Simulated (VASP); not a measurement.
# EuCo2Ge2 (I4/mmm) in VASP: single point with PBE

Aim: the single point of EuCo2Ge2 with PBE.

Everything below comes from runs of VASP 6.6.1. Logs are shortened: lines on timing, memory, paths and dates and some standing lists are left out, and cuts for length are marked.

## Step 1: The crystal as given

It takes space group I4/mmm (No. 139, tetragonal). The conventional cell has a = 3.973 Å, b = 3.973 Å, c = 10.507 Å, α = 90.00°, β = 90.00°, γ = 90.00°. Around Eu (site symmetry 4/mmm) lie 8 Ge at 3.15 Å and 8 Co at 3.29 Å. Ge (site symmetry 4mm) has 4 Co at 2.32 Å as nearest neighbours. Co (site symmetry -4m2) has 4 Ge at 2.32 Å as nearest neighbours.

The cell is a database's computed one.

## Step 2: Single point, PBE, collinear spin, ferromagnetic start

INCAR

```
  ALGO = Normal
  EDIFF = 1E-7
  ENCUT = 520
  GGA = PE
  ISIF = 2
  ISMEAR = 0
  ISPIN = 2
  LASPH = True
  LCHARG = False
  LMAXMIX = 6
  LORBIT = 11
  LREAL = False
  LWAVE = False
  MAGMOM = 7 0 0 2 2
  NBANDS = 44
  NELM = 100
  PREC = Accurate
  SIGMA = 0.011
```

KPOINTS

```
k-points
0
Gamma
  9 9 9
```

POSCAR

```
EuCo2Ge2
1.0
   -1.9862805800      1.9862805800      5.2534941000
    1.9862805800     -1.9862805800      5.2534941000
    1.9862805800      1.9862805800     -5.2534941000
Eu Ge Co
1 2 2
Direct
    0.0000000000      0.0000000000      0.0000000000
    0.6361565200      0.6361565200      0.0000000000
    0.3638434800      0.3638434800      0.0000000000
    0.2500000000      0.7500000000      0.5000000000
    0.7500000000      0.2500000000      0.5000000000
```

Potentials or basis: VASP PAW PBE potentials, release 64 (Eu, Ge_d, Co).

Run with:

```bash
cat potpaw_PBE.64/Eu/POTCAR potpaw_PBE.64/Ge_d/POTCAR potpaw_PBE.64/Co/POTCAR > POTCAR
mpirun -np 1 vasp_std > vasp.out
```

OUTCAR:

```text
EDIFF = 1E-7
   ENCUT = 520
   GGA = PE
   ISIF = 2
   ISMEAR = 0
   ISPIN = 2
   LASPH = True
   LORBIT = 11
   LREAL = False
   NELM = 100
   PREC = Accurate

 ion  position               nearest neighbor table
   1  0.000  0.000  0.000-   2 3.15   2 3.15   3 3.15   3 3.15   2 3.15   2 3.15   3 3.15   3 3.15
                             5 3.29   5 3.29   4 3.29   4 3.29   5 3.29   4 3.29   4 3.29   5 3.29
   2  0.636  0.636  0.000-   4 2.32   5 2.32   4 2.32   5 2.32   3 2.86   1 3.15   1 3.15   1 3.15
                             1 3.15
   3  0.364  0.364  0.000-   4 2.32   5 2.32   4 2.32   5 2.32   2 2.86   1 3.15   1 3.15   1 3.15
                             1 3.15
   4  0.250  0.750  0.500-   3 2.32   2 2.32   3 2.32   2 2.32   5 2.81   5 2.81   5 2.81   5 2.81
                             1 3.29   1 3.29   1 3.29   1 3.29
   5  0.750  0.250  0.500-   3 2.32   2 2.32   3 2.32   2 2.32   4 2.81   4 2.81   4 2.81   4 2.81
                             1 3.29   1 3.29   1 3.29   1 3.29

  LATTYP: Found a body centered tetragonal cell.
 ALAT       =     3.9725611600
 C/A-ratio  =     2.6448902300

  Lattice vectors:

 A1 = (  -1.9862805800,   1.9862805800,   5.2534941000)
 A2 = (   1.9862805800,  -1.9862805800,   5.2534941000)
 A3 = (   1.9862805800,   1.9862805800,  -5.2534941000)

Analysis of symmetry for initial positions (statically):
=====================================================================
 Subroutine PRICEL returns:
 Original cell was already a primitive cell.

 Routine SETGRP: Setting up the symmetry group for a
 body centered tetragonal supercell.

 Subroutine GETGRP returns: Found 16 space group operations
 (whereof 16 operations were pure point group operations)
 out of a pool of 16 trial point group operations.

The static configuration has the point symmetry D_4h.

Analysis of symmetry for dynamics (positions and initial velocities):
=====================================================================
 Subroutine PRICEL returns:
 Original cell was already a primitive cell.

 Routine SETGRP: Setting up the symmetry group for a
 body centered tetragonal supercell.

 Subroutine GETGRP returns: Found 16 space group operations
 (whereof 16 operations were pure point group operations)
 out of a pool of 16 trial point group operations.

The dynamic configuration has the point symmetry D_4h.

Analysis of structural, dynamic, and magnetic symmetry:
=====================================================================
 Subroutine PRICEL returns:
 Original cell was already a primitive cell.

 Routine SETGRP: Setting up the symmetry group for a
 body centered tetragonal supercell.

 Subroutine GETGRP returns: Found 16 space group operations
 (whereof 16 operations were pure point group operations)
 out of a pool of 16 trial point group operations.

The overall configuration has the point symmetry D_4h.

 Subroutine INISYM returns: Found 16 space group operations
 (whereof 16 operations are pure point group operations),
 and found     1 'primitive' translations

----------------------------------------------------------------------------------------

                                     Primitive cell

  volume of cell :      82.9067

  direct lattice vectors                    reciprocal lattice vectors
    -1.986280580  1.986280580  5.253494100     0.000000000  0.251726773  0.095174752
     1.986280580 -1.986280580  5.253494100     0.251726773  0.000000000  0.095174752
     1.986280580  1.986280580 -5.253494100     0.251726773  0.251726773  0.000000000

  length of vectors
     5.957333409  5.957333409  5.957333409     0.269118193  0.269118193  0.355995416

  position of ions in fractional coordinates (direct lattice)
     0.000000000  0.000000000  0.000000000
     0.636156520  0.636156520  0.000000000
     0.363843480  0.363843480  0.000000000
     0.250000000  0.750000000  0.500000000
     0.750000000  0.250000000  0.500000000

  ion indices of the primitive-cell ions
   primitive index   ion index
                 1           1
                 2           2
                 3           3
                 4           4
                 5           5

----------------------------------------------------------------------------------------

 KPOINTS: k-points

Automatic generation of k-mesh.
[... 52 lines left out ...]
   dimension x,y,z NGXF=    96 NGYF=   96 NGZF=   96
   ions per type =               1   2   2
   NGX,Y,Z   is equivalent  to a cutoff of  13.39, 13.39, 13.39 a.u.
   NGXF,Y,Z  is equivalent  to a cutoff of  26.79, 26.79, 26.79 a.u.
 SYSTEM =  unknown system
   PREC   = accura    normal or accurate (medium, high low for compatibility)
   ISTART =      0    job   : 0-new  1-cont  2-samecut
   ICHARG =      2    charge: 1-file 2-atom 10-const
   ISPIN  =      2    spin polarized calculation?
   LNONCOLLINEAR =      F non collinear calculations
   LSORBIT =      F    spin-orbit coupling
   LASPH  =      T    aspherical Exc in radial PAW
   ENCUT  =  520.0 eV  38.22 Ry    6.18 a.u.  11.08 11.08 11.08*2*pi/ulx,y,z
   NELM   =    100;   NELMIN=  2; NELMDL= -5     # of ELM steps
   EDIFF  = 0.1E-06   stopping-criterion for ELM
   LREAL  =      F    real-space projection
   EDIFFG = 0.1E-05   stopping-criterion for IOM
   NSW    =      0    number of steps for IOM
   IBRION =     -1    ionic relax: 0-MD 1-quasi-New 2-CG
   NFREE  =      0    steps in history (QN), initial steepest desc. (CG)
   ISIF   =      2    stress and relaxation
   ISYM   =      2    0-nonsym 1-usesym 2-fastsym
   POTIM  = 0.5000    time-step for ionic-motion
   TEBEG  =    0.0;   TEEND  =   0.0 temperature during run
   PSTRESS=    0.0 pullay stress
   NELECT =      63.0000    total number of electrons
   NUPDOWN=      -1.0000    fix difference up-down
   EMIN   =  10.00;   EMAX   =-10.00  energy-range for DOS
   EFERMI =   0.00;   METHOD = LEGACY
   ISMEAR =     0;   SIGMA  =   0.01  broadening in eV -4-tet -1-fermi 0-gaus
   EFERMI_NEDOS =   21; number of points for ismear=-14 and -15
   IALGO  =     38    algorithm
   IMIX   =      4    mixing-type and parameters
     AMIX     =   0.40;   BMIX     =  1.00
     AMIX_MAG =   1.60;   BMIX_MAG =  1.00
  volume/ion in A,a.u.               =      16.58       111.90
  Fermi-wavevector in a.u.,A,eV,Ry     =   1.493913  2.823086 30.365142  2.231775
  Thomas-Fermi vector in A             =   2.606253
   LORBIT       =     11    0 simple, 1 ext, 2 COOP (PROOUT), +10 PAW based schemes
   GGA     = PE    functional components
   LHFCALC =     F    Hartree Fock is set to
   AEXX    =    0.0000 exact exchange contribution
   IVDW    =     0    specifies the selected vdW correction
   LEPSILON=     F    determine dielectric tensor
   LRPA    =     F    only Hartree local field effects (RPA)
 spin polarized calculation
 Gauss-broadening in eV      SIGMA  =   0.01
  energy-cutoff  :      520.00
  volume of cell :       82.91
 maximum number of plane-waves:      2268
 NGX is ok and might be reduce to    48
   NGX = 23   NGY = 23   NGZ = 23

 number of electron      63.0000003 magnetization      10.4143860

 number of electron      63.0000004 magnetization       6.9680623

 Free energy of the ion-electron system (eV)
  ---------------------------------------------------
  ext. energy  EPLUGINS =         0.00000000
  ---------------------------------------------------
  free energy    TOTEN  =       -37.13320289 eV

  energy without entropy =      -37.13302948  energy(sigma->0) =      -37.13311619

 E-fermi :   6.8791     XC(G=0): -11.8209

 val. band max:        6.8744883795   @ k =  -0.3333   0.3333   0.0000
 cond. band min:       6.8821691727   @ k =  -0.3333   0.4444   0.1111
 fundamental gap:      0.0076807932
 Fermi energy:         6.8790928352

 spin component 1

 k-point     1 :       0.0000    0.0000    0.0000
  band No.  band energies     occupation
      1     -34.2157      1.00000
      2     -17.2907      1.00000
      3     -17.2770      1.00000
      4     -17.2770      1.00000
      5     -17.2575      1.00000
      6     -17.2575      1.00000
[... 1093 lines left out ...]
     42      12.4577      0.00000
     43      12.8291      0.00000

 [... further k-points ...]

 spin component 2

 k-point     1 :       0.0000    0.0000    0.0000
  band No.  band energies     occupation
      1     -31.1970      1.00000
      2     -17.2946      1.00000
      3     -17.2781      1.00000
      4     -17.2781      1.00000
      5     -17.2596      1.00000
      6     -17.2596      1.00000
[... 1093 lines left out ...]
     42      13.3402      0.00000
     43      13.7067      0.00000

 [... further k-points ...]

 [bands above 43 left out]

------------------------ aborting loop because EDIFF is reached ----------------------------------------

  FORCE on cell =-STRESS in cart. coord.  units (eV):
  Direction    XX          YY          ZZ          XY          YZ          ZX
  --------------------------------------------------------------------------------------
  -------------------------------------------------------------------------------------
  Total        1.2247166      1.2247166      0.8596337      0.0000000     -0.0000000      0.0000000
  in kB       23.6677381     23.6677381     16.6124837      0.0000000     -0.0000000      0.0000000
  external PRESSURE =      21.3159867 kB  Pullay stress =       0.0000000 kB

 VOLUME and BASIS-vectors are now :
 -----------------------------------------------------------------------------
  energy-cutoff  :      520.00
  volume of cell :       82.91
      direct lattice vectors                 reciprocal lattice vectors
    -1.986280580  1.986280580  5.253494100     0.000000000  0.251726773  0.095174752
     1.986280580 -1.986280580  5.253494100     0.251726773  0.000000000  0.095174752
     1.986280580  1.986280580 -5.253494100     0.251726773  0.251726773  0.000000000

 POSITION                                       TOTAL-FORCE (eV/Angst)
 -----------------------------------------------------------------------------------
      0.00000      0.00000      0.00000         0.000000      0.000000      0.000000
      0.00000      0.00000      6.68409        -0.000000     -0.000000     -0.436654
      0.00000      0.00000      3.82290         0.000000      0.000000      0.436654
      1.98628     -0.00000      2.62675         0.000000      0.000000      0.000000
     -0.00000      1.98628      2.62675         0.000000      0.000000      0.000000
 -----------------------------------------------------------------------------------
    total drift:                                0.000000     -0.000000      0.000000

  FREE ENERGIE OF THE ION-ELECTRON SYSTEM (eV)
  ---------------------------------------------------
  free  energy   TOTEN  =       -37.1332028913 eV

  energy  without entropy=      -37.1330294845  energy(sigma->0) =      -37.13311619

 total charge

# of ion       s       p       d       f       tot
--------------------------------------------------
    1        2.040   5.749   0.423   6.525  14.737
    2        1.137   1.313  10.078   0.000  12.528
    3        1.137   1.313  10.078   0.000  12.528
    4        0.427   0.488   7.442   0.000   8.356
    5        0.427   0.488   7.442   0.000   8.356
--------------------------------------------------
tot          5.167   9.351  35.463   6.525  56.506

 magnetization (x)

# of ion       s       p       d       f       tot
--------------------------------------------------
    1       -0.011  -0.104   0.104   6.486   6.475
    2       -0.007  -0.006   0.006   0.000  -0.008
    3       -0.007  -0.006   0.006   0.000  -0.008
    4       -0.003   0.004   0.028   0.000   0.028
    5       -0.003   0.004   0.028   0.000   0.028
--------------------------------------------------
tot         -0.031  -0.108   0.171   6.486   6.517
```

Run time: 31 min. Hardware: 1 thread of AMD EPYC 9R45 (Zen 5), shared host; peak memory 0.72 GiB.

What came out:

| Item | Value |
| --- | --- |
| Free energy | -37.1332 eV |
| Pressure | 2.1 GPa |
| Largest force | 0.437 eV/Å |
| Band gap on the k mesh | none (metal or under the smearing width) |
| Net moment | 6.97 μB per cell |
| Site moments | Eu +6.47; Ge -0.01; Co +0.03 μB |
| Valence electrons inside the program's atomic spheres | Eu 14.74; Ge 12.53; Co 8.36 |

Forces in eV/Å, atoms in the order of the input:
```
Eu   0.000  0.000  0.000
Ge   0.000  0.000 -0.437
Ge   0.000  0.000  0.437
Co   0.000  0.000  0.000
Co   0.000  0.000  0.000
```

Levels at points of the mesh, in eV from the Fermi level:
Spin up:
| k point | band 33 | band 34 | band 35 | band 36 | band 37 | band 38 |
| --- | --- | --- | --- | --- | --- | --- |
| (0.00, 0.00, 0.00) | -0.23 | -0.20 | -0.20 | -0.16 | -0.13 | 3.01 |
Spin down:
```tsv
k point	band 26	band 27	band 28	band 29	band 30	band 31
(0.00, 0.00, 0.00)	-0.73	-0.53	-0.53	-0.15	0.64	2.65
```

Caveat: spin-orbit coupling is left out, which moves the levels of the heavy elements; without U or exact exchange the f levels are misplaced, which can shift volumes.
